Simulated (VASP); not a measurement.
# SnPt (P6_3/mmc) in VASP: a series of runs, part 2 of 3

VASP 6.6.1.

**3. Single point, PBEsol**

This run uses another cell than the first one, of 18.76 Å³/atom.

INCAR

```
SYSTEM = SnPt
ALGO = Normal ; EDIFF = 1E-6
ENCUT = 520 ; GGA = PS
ISIF = 2 ; ISMEAR = 1
LASPH = .True. ; LCHARG = .True.
LELF = .True. ; LREAL = .False.
LVHAR = .True. ; LWAVE = .False.
NBANDS = 32 ; NELM = 60
PREC = Accurate ; SIGMA = 0.05
```

KPOINTS

```
k-points
0
Gamma
  7 7 4
  0 0 0
```

POSCAR

```
SnPt
1.0
    4.0271501487      0.0000000000      0.0000000000
   -2.0135750744      3.4876147352      0.0000000000
    0.0000000000      0.0000000000      5.3420077008
Sn Pt
2 2
Direct
    0.3333333333      0.6666666667      0.2500000000
    0.6666666667      0.3333333333      0.7500000000
    0.0000000000      0.0000000000      0.0000000000
    0.0000000000      0.0000000000      0.5000000000
```

Potentials or basis: VASP PAW PBE potentials, release 64 (Sn_d, Pt).

Started as:

```sh
> cat potpaw_PBE.64/Sn_d/POTCAR potpaw_PBE.64/Pt/POTCAR > POTCAR
> mpirun -np 1 vasp_std > vasp.out
```

OUTCAR:

```text
SYSTEM = SnPt
   EDIFF = 1E-6
   ENCUT = 520
   GGA = PS
   ISIF = 2
   ISMEAR = 1
   LASPH = .True.
   LREAL = .False.
   NELM = 60
   PREC = Accurate

 ion  position               nearest neighbor table
   1  0.333  0.667  0.250-   3 2.68   4 2.68   3 2.68   4 2.68   3 2.68   4 2.68   2 3.54   2 3.54
                             2 3.54   2 3.54   2 3.54   2 3.54
   2  0.667  0.333  0.750-   3 2.68   4 2.68   3 2.68   4 2.68   3 2.68   4 2.68   1 3.54   1 3.54
                             1 3.54   1 3.54   1 3.54   1 3.54
   3  0.000  0.000  0.000-   4 2.67   4 2.67   1 2.68   2 2.68   2 2.68   1 2.68   2 2.68   1 2.68

   4  0.000  0.000  0.500-   3 2.67   3 2.67   1 2.68   2 2.68   2 2.68   1 2.68   2 2.68   1 2.68

  LATTYP: Found a hexagonal cell.
 ALAT       =     4.0271501487
 C/A-ratio  =     1.3264982689

  Lattice vectors:

 A1 = (   4.0271501487,   0.0000000000,   0.0000000000)
 A2 = (  -2.0135750744,   3.4876147352,   0.0000000000)
 A3 = (   0.0000000000,   0.0000000000,   5.3420077008)

Analysis of symmetry for initial positions (statically):
=====================================================================
 Subroutine PRICEL returns:
 Original cell was already a primitive cell.

 Routine SETGRP: Setting up the symmetry group for a
 hexagonal supercell.

 Subroutine GETGRP returns: Found 24 space group operations
 (whereof 12 operations were pure point group operations)
 out of a pool of 24 trial point group operations.

The static configuration has the point symmetry D_3d.
 The point group associated with its full space group is D_6h.

Analysis of symmetry for dynamics (positions and initial velocities):
=====================================================================
 Subroutine PRICEL returns:
 Original cell was already a primitive cell.

 Routine SETGRP: Setting up the symmetry group for a
 hexagonal supercell.

 Subroutine GETGRP returns: Found 24 space group operations
 (whereof 12 operations were pure point group operations)
 out of a pool of 24 trial point group operations.

The dynamic configuration has the point symmetry D_3d.
 The point group associated with its full space group is D_6h.

 Subroutine INISYM returns: Found 24 space group operations
 (whereof 12 operations are pure point group operations),
 and found     1 'primitive' translations

----------------------------------------------------------------------------------------

                                     Primitive cell

  volume of cell :      75.0293

  direct lattice vectors                    reciprocal lattice vectors
     4.027150149  0.000000000  0.000000000     0.248314556  0.143364459  0.000000000
    -2.013575074  3.487614735  0.000000000     0.000000000  0.286728918  0.000000000
     0.000000000  0.000000000  5.342007701     0.000000000  0.000000000  0.187195537

  length of vectors
     4.027150149  4.027150496  5.342007701     0.286728943  0.286728918  0.187195537

  position of ions in fractional coordinates (direct lattice)
     0.333333333  0.666666667  0.250000000
     0.666666667  0.333333333  0.750000000
     0.000000000  0.000000000  0.000000000
     0.000000000  0.000000000  0.500000000

  ion indices of the primitive-cell ions
   primitive index   ion index
                 1           1
                 2           2
[... 26 lines left out ...]

 Found     24 irreducible k-points:

 Following reciprocal coordinates:
            Coordinates               Weight
  0.000000  0.000000  0.000000      1.000000
  0.142857  0.000000  0.000000      6.000000
  0.285714  0.000000  0.000000      6.000000
  0.428571 -0.000000  0.000000      6.000000
  0.142857  0.142857  0.000000      6.000000
  0.285714  0.142857  0.000000     12.000000
[... 16 lines left out ...]
  0.428571  0.142857  0.500000      6.000000
  0.285714  0.285714  0.500000      6.000000
   k-points           NKPTS =     24   k-points in BZ     NKDIM =     24   number of bands    NBANDS=     32
   number of dos      NEDOS =    301   number of ions     NIONS =      4
   total plane-waves  NPLWV =  36000
   dimension x,y,z NGX =    30 NGY =   30 NGZ =   40
   dimension x,y,z NGXF=    60 NGYF=   60 NGZF=   80
   ions per type =               2   2
   NGX,Y,Z   is equivalent  to a cutoff of  12.38, 12.38, 12.45 a.u.
   NGXF,Y,Z  is equivalent  to a cutoff of  24.77, 24.77, 24.90 a.u.
 SYSTEM =  SnPt
   PREC   = accura    normal or accurate (medium, high low for compatibility)
   ISTART =      0    job   : 0-new  1-cont  2-samecut
   ICHARG =      2    charge: 1-file 2-atom 10-const
   ISPIN  =      1    spin polarized calculation?
   LNONCOLLINEAR =      F non collinear calculations
   LSORBIT =      F    spin-orbit coupling
   LASPH  =      T    aspherical Exc in radial PAW
   ENCUT  =  520.0 eV  38.22 Ry    6.18 a.u.   7.49  7.49  9.93*2*pi/ulx,y,z
   NELM   =     60;   NELMIN=  2; NELMDL= -5     # of ELM steps
   EDIFF  = 0.1E-05   stopping-criterion for ELM
   LREAL  =      F    real-space projection
   EDIFFG = 0.1E-04   stopping-criterion for IOM
   NSW    =      0    number of steps for IOM
   IBRION =     -1    ionic relax: 0-MD 1-quasi-New 2-CG
   NFREE  =      0    steps in history (QN), initial steepest desc. (CG)
   ISIF   =      2    stress and relaxation
   ISYM   =      2    0-nonsym 1-usesym 2-fastsym
   POTIM  = 0.5000    time-step for ionic-motion
   TEBEG  =    0.0;   TEEND  =   0.0 temperature during run
   PSTRESS=    0.0 pullay stress
   NELECT =      48.0000    total number of electrons
   NUPDOWN=      -1.0000    fix difference up-down
   EMIN   =  10.00;   EMAX   =-10.00  energy-range for DOS
   EFERMI =   0.00;   METHOD = LEGACY
   ISMEAR =     1;   SIGMA  =   0.05  broadening in eV -4-tet -1-fermi 0-gaus
   EFERMI_NEDOS =   21; number of points for ismear=-14 and -15
   IALGO  =     38    algorithm
   IMIX   =      4    mixing-type and parameters
     AMIX     =   0.40;   BMIX     =  1.00
     AMIX_MAG =   1.60;   BMIX_MAG =  1.00
  volume/ion in A,a.u.               =      18.76       126.58
  Fermi-wavevector in a.u.,A,eV,Ry     =   1.410625  2.665695 27.073735  1.989863
  Thomas-Fermi vector in A             =   2.532560
   LORBIT       =      0    0 simple, 1 ext, 2 COOP (PROOUT), +10 PAW based schemes
   GGA     = PS    functional components
   LHFCALC =     F    Hartree Fock is set to
   AEXX    =    0.0000 exact exchange contribution
   IVDW    =     0    specifies the selected vdW correction
   LEPSILON=     F    determine dielectric tensor
   LRPA    =     F    only Hartree local field effects (RPA)
 non-spin polarized calculation
 Methfessel and Paxton  Order N= 1 SIGMA  =   0.05
  energy-cutoff  :      520.00
  volume of cell :       75.03
 maximum number of plane-waves:      2041
 NGX is ok and might be reduce to    30
   NGX = 15   NGY = 15   NGZ = 19

 number of electron      47.9999986 magnetization

 Free energy of the ion-electron system (eV)
  ---------------------------------------------------
  ext. energy  EPLUGINS =         0.00000000
  ---------------------------------------------------
  free energy    TOTEN  =       -24.62649962 eV

  energy without entropy =      -24.62590486  energy(sigma->0) =      -24.62630137

 E-fermi :  10.6091     XC(G=0): -12.1855

 val. band max:       10.6042206517   @ k =   0.1429   0.1429   0.0000
 cond. band min:      10.6197945704   @ k =   0.4286  -0.0000   0.2500
 fundamental gap:      0.0155739187
 Fermi energy:        10.6090875610

 k-point     1 :       0.0000    0.0000    0.0000
  band No.  band energies     occupation
      1     -10.8727      2.00000
      2     -10.8727      2.00000
      3     -10.8176      2.00000
      4     -10.8176      2.00000
      5     -10.7956      2.00000
      6     -10.7918      2.00000
[... 829 lines left out ...]
     31      19.2476      0.00000
     32      19.2476      0.00000

------------------------ aborting loop because EDIFF is reached ----------------------------------------

  FORCE on cell =-STRESS in cart. coord.  units (eV):
  Direction    XX          YY          ZZ          XY          YZ          ZX
  --------------------------------------------------------------------------------------
  -------------------------------------------------------------------------------------
  Total        5.0001469      5.0001480      5.8651705     -0.0000000      0.0000000      0.0000000
  in kB      106.7732618    106.7732864    125.2449966     -0.0000000      0.0000000      0.0000000
  external PRESSURE =     112.9305149 kB  Pullay stress =       0.0000000 kB

 VOLUME and BASIS-vectors are now :
 -----------------------------------------------------------------------------
  energy-cutoff  :      520.00
  volume of cell :       75.03
      direct lattice vectors                 reciprocal lattice vectors
     4.027150149  0.000000000  0.000000000     0.248314556  0.143364459  0.000000000
    -2.013575074  3.487614735  0.000000000     0.000000000  0.286728918  0.000000000
     0.000000000  0.000000000  5.342007701     0.000000000  0.000000000  0.187195537

 POSITION                                       TOTAL-FORCE (eV/Angst)
 -----------------------------------------------------------------------------------
     -0.00000      2.32508      1.33550        -0.000000      0.000000      0.000000
      2.01358      1.16254      4.00651         0.000000      0.000000      0.000000
      0.00000      0.00000      0.00000         0.000000      0.000000      0.000000
      0.00000      0.00000      2.67100         0.000000      0.000000      0.000000
 -----------------------------------------------------------------------------------
    total drift:                                0.000000     -0.000000      0.000000

  FREE ENERGIE OF THE ION-ELECTRON SYSTEM (eV)
  ---------------------------------------------------
  free  energy   TOTEN  =       -24.6264996235 eV

  energy  without entropy=      -24.6259048585  energy(sigma->0) =      -24.62630137
```

stdout:

```text
POSCAR found type information on POSCAR SnPt
 POSCAR found :  2 types and       4 ions
 scaLAPACK will be used
 -----------------------------------------------------------------------------
|                                                                             |
|                                                                             |
|     You enforced a specific xc type in the INCAR file but a different       |
|     I HOPE YOU KNOW WHAT YOU ARE DOING!                                     |
|                                                                             |
 -----------------------------------------------------------------------------

 LDA part: xc-table for (Slater+PW92), standard interpolation
 POSCAR, INCAR and KPOINTS ok, starting setup
 FFT: planning ... GRIDC
 FFT: planning ... GRID_SOFT
 FFT: planning ... GRID
 WAVECAR not read
 entering main loop
```

Wall time 56 s (1 thread of Intel Xeon 6975P-C, shared host); peak memory 0.21 GiB.

Results:

| Property | Result |
| --- | --- |
| Free energy | -24.6265 eV |
| Pressure | 11.3 GPa |
| Band gap on the k mesh | zero (bands 24 and 25 overlap by 4.01 eV) |

Levels at points of the mesh, in eV from the Fermi level:
| k point | band 21 | band 22 | band 23 | band 24 | band 25 | band 26 | band 27 | band 28 |
| --- | --- | --- | --- | --- | --- | --- | --- | --- |
| (0.00, 0.00, 0.00) | -1.98 | -1.98 | 1.49 | 1.91 | 1.91 | 3.89 | 5.09 | 5.73 |
| (0.00, 0.00, 0.50) | -3.58 | -3.58 | 1.28 | 1.28 | 4.41 | 4.41 | 4.41 | 4.41 |

Caveat: the cell stands under pressure; the PAW data sets were made with another functional, which shifts forces and pressure a little; spin-orbit coupling is left out, which moves the levels of the heavy elements.

**4. Single point, PBEsol**

This run uses another cell than the first one, of 19.29 Å³/atom.

INCAR

```
SYSTEM = SnPt
PREC = Accurate ; ENCUT = 520
EDIFF = 1E-6 ; ISMEAR = 1
SIGMA = 0.05 ; LREAL = .FALSE.
LASPH = .TRUE. ; NELM = 60
ALGO = Normal ; ISIF = 2
LWAVE = .FALSE. ; LCHARG = .TRUE.
GGA = PS ; LELF = .TRUE.
LVHAR = .TRUE. ; NBANDS = 32
```

KPOINTS

```
Automatic mesh
0
G
  7 7 4
  0 0 0
```

POSCAR

```
SnPt
1.0
    4.0646141619      0.0000000000      0.0000000000
   -2.0323070810      3.5200595261      0.0000000000
    0.0000000000      0.0000000000      5.3917036495
Sn Pt
2 2
Direct
    0.3333333333      0.6666666667      0.2500000000
    0.6666666667      0.3333333333      0.7500000000
    0.0000000000      0.0000000000      0.0000000000
    0.0000000000      0.0000000000      0.5000000000
```

Potentials or basis: VASP PAW PBE potentials, release 64 (Sn_d, Pt).

Started as:

```sh
> cat potpaw_PBE.64/Sn_d/POTCAR potpaw_PBE.64/Pt/POTCAR > POTCAR
> mpirun -np 1 vasp_std > vasp.out
```

OUTCAR:

```text
SYSTEM = SnPt
   PREC = Accurate
   ENCUT = 520
   EDIFF = 1E-6
   ISMEAR = 1
   LREAL = .FALSE.
   LASPH = .TRUE.
   NELM = 60
   ISIF = 2
   GGA = PS

 ion  position               nearest neighbor table
   1  0.333  0.667  0.250-   3 2.71   4 2.71   3 2.71   4 2.71   3 2.71   4 2.71   2 3.57   2 3.57
                             2 3.57   2 3.57   2 3.57   2 3.57
   2  0.667  0.333  0.750-   3 2.71   4 2.71   3 2.71   4 2.71   3 2.71   4 2.71   1 3.57   1 3.57
                             1 3.57   1 3.57   1 3.57   1 3.57
   3  0.000  0.000  0.000-   4 2.70   4 2.70   1 2.71   2 2.71   2 2.71   1 2.71   2 2.71   1 2.71

   4  0.000  0.000  0.500-   3 2.70   3 2.70   1 2.71   2 2.71   2 2.71   1 2.71   2 2.71   1 2.71

  LATTYP: Found a hexagonal cell.
 ALAT       =     4.0646141619
 C/A-ratio  =     1.3264982689

  Lattice vectors:

 A1 = (   4.0646141619,   0.0000000000,   0.0000000000)
 A2 = (  -2.0323070810,   3.5200595261,   0.0000000000)
 A3 = (   0.0000000000,   0.0000000000,   5.3917036495)

Analysis of symmetry for initial positions (statically):
=====================================================================
 Subroutine PRICEL returns:
 Original cell was already a primitive cell.

 Routine SETGRP: Setting up the symmetry group for a
 hexagonal supercell.

 Subroutine GETGRP returns: Found 24 space group operations
 (whereof 12 operations were pure point group operations)
 out of a pool of 24 trial point group operations.

The static configuration has the point symmetry D_3d.
 The point group associated with its full space group is D_6h.

Analysis of symmetry for dynamics (positions and initial velocities):
=====================================================================
 Subroutine PRICEL returns:
 Original cell was already a primitive cell.

 Routine SETGRP: Setting up the symmetry group for a
 hexagonal supercell.

 Subroutine GETGRP returns: Found 24 space group operations
[... 126 lines left out ...]
     AMIX     =   0.40;   BMIX     =  1.00
     AMIX_MAG =   1.60;   BMIX_MAG =  1.00
  volume/ion in A,a.u.               =      19.29       130.15
  Fermi-wavevector in a.u.,A,eV,Ry     =   1.397623  2.641125 26.576952  1.953351
  Thomas-Fermi vector in A             =   2.520861
   LORBIT       =      0    0 simple, 1 ext, 2 COOP (PROOUT), +10 PAW based schemes
   GGA     = PS    functional components
   LHFCALC =     F    Hartree Fock is set to
   AEXX    =    0.0000 exact exchange contribution
   IVDW    =     0    specifies the selected vdW correction
   LEPSILON=     F    determine dielectric tensor
   LRPA    =     F    only Hartree local field effects (RPA)
 non-spin polarized calculation
 Methfessel and Paxton  Order N= 1 SIGMA  =   0.05
  energy-cutoff  :      520.00
  volume of cell :       77.14
 maximum number of plane-waves:      2103
 NGX is ok and might be reduce to    30
   NGX = 15   NGY = 15   NGZ = 21

 number of electron      48.0000000 magnetization

 Free energy of the ion-electron system (eV)
  ---------------------------------------------------
  ext. energy  EPLUGINS =         0.00000000
  ---------------------------------------------------
  free energy    TOTEN  =       -24.74042753 eV

  energy without entropy =      -24.73990300  energy(sigma->0) =      -24.74025269

 E-fermi :  10.1775     XC(G=0): -12.0348

 val. band max:       10.1685072500   @ k =   0.1429   0.1429   0.0000
 cond. band min:      10.1902504995   @ k =   0.4286   0.0000   0.2500
 fundamental gap:      0.0217432495
 Fermi energy:        10.1774515485

 k-point     1 :       0.0000    0.0000    0.0000
  band No.  band energies     occupation
      1     -11.2753      2.00000
      2     -11.2753      2.00000
      3     -11.2227      2.00000
      4     -11.2227      2.00000
      5     -11.2068      2.00000
      6     -11.2010      2.00000
[... 829 lines left out ...]
     31      18.6493      0.00000
     32      18.6493      0.00000

------------------------ aborting loop because EDIFF is reached ----------------------------------------

  FORCE on cell =-STRESS in cart. coord.  units (eV):
  Direction    XX          YY          ZZ          XY          YZ          ZX
  --------------------------------------------------------------------------------------
  -------------------------------------------------------------------------------------
  Total        2.6914192      2.6914199      3.1173678     -0.0000000      0.0000000      0.0000000
  in kB       55.8980411     55.8980540     64.7445591     -0.0000000      0.0000000      0.0000000
  external PRESSURE =      58.8468848 kB  Pullay stress =       0.0000000 kB

 VOLUME and BASIS-vectors are now :
 -----------------------------------------------------------------------------
  energy-cutoff  :      520.00
  volume of cell :       77.14
      direct lattice vectors                 reciprocal lattice vectors
     4.064614162  0.000000000  0.000000000     0.246025812  0.142043052  0.000000000
    -2.032307081  3.520059526  0.000000000     0.000000000  0.284086105  0.000000000
     0.000000000  0.000000000  5.391703650     0.000000000  0.000000000  0.185470134

 POSITION                                       TOTAL-FORCE (eV/Angst)
 -----------------------------------------------------------------------------------
     -0.00000      2.34671      1.34793         0.000000      0.000000      0.000000
      2.03231      1.17335      4.04378        -0.000000     -0.000000      0.000000
      0.00000      0.00000      0.00000        -0.000000      0.000000      0.000000
      0.00000      0.00000      2.69585        -0.000000      0.000000      0.000000
 -----------------------------------------------------------------------------------
    total drift:                               -0.000000      0.000000      0.000000

  FREE ENERGIE OF THE ION-ELECTRON SYSTEM (eV)
  ---------------------------------------------------
  free  energy   TOTEN  =       -24.7404275325 eV

  energy  without entropy=      -24.7399029994  energy(sigma->0) =      -24.74025269
```

stdout:

```text
POSCAR found type information on POSCAR SnPt
 POSCAR found :  2 types and       4 ions
 scaLAPACK will be used
 -----------------------------------------------------------------------------
|                                                                             |
|                                                                             |
|     You enforced a specific xc type in the INCAR file but a different       |
|     I HOPE YOU KNOW WHAT YOU ARE DOING!                                     |
|                                                                             |
 -----------------------------------------------------------------------------

 LDA part: xc-table for (Slater+PW92), standard interpolation
 POSCAR, INCAR and KPOINTS ok, starting setup
 FFT: planning ... GRIDC
 FFT: planning ... GRID_SOFT
 FFT: planning ... GRID
 WAVECAR not read
 entering main loop
```

Run time: 61 s. Hardware: 1 thread of Intel Xeon 6975P-C, shared host; peak memory 0.21 GiB.

What came out:

```
Free energy            : -24.7404 eV
Pressure               : 5.9 GPa
Band gap on the k mesh : zero (bands 24 and 25 overlap by 3.88 eV)
```

Stress tensor (GPa, compression positive):
```
5.59 0.00 0.00
0.00 5.59 0.00
0.00 0.00 6.47
```

Caveat: the cell stands under pressure; the PAW data sets were made with another functional, which shifts forces and pressure a little; spin-orbit coupling is left out, which moves the levels of the heavy elements.

(Continued in part 3 of 3.)
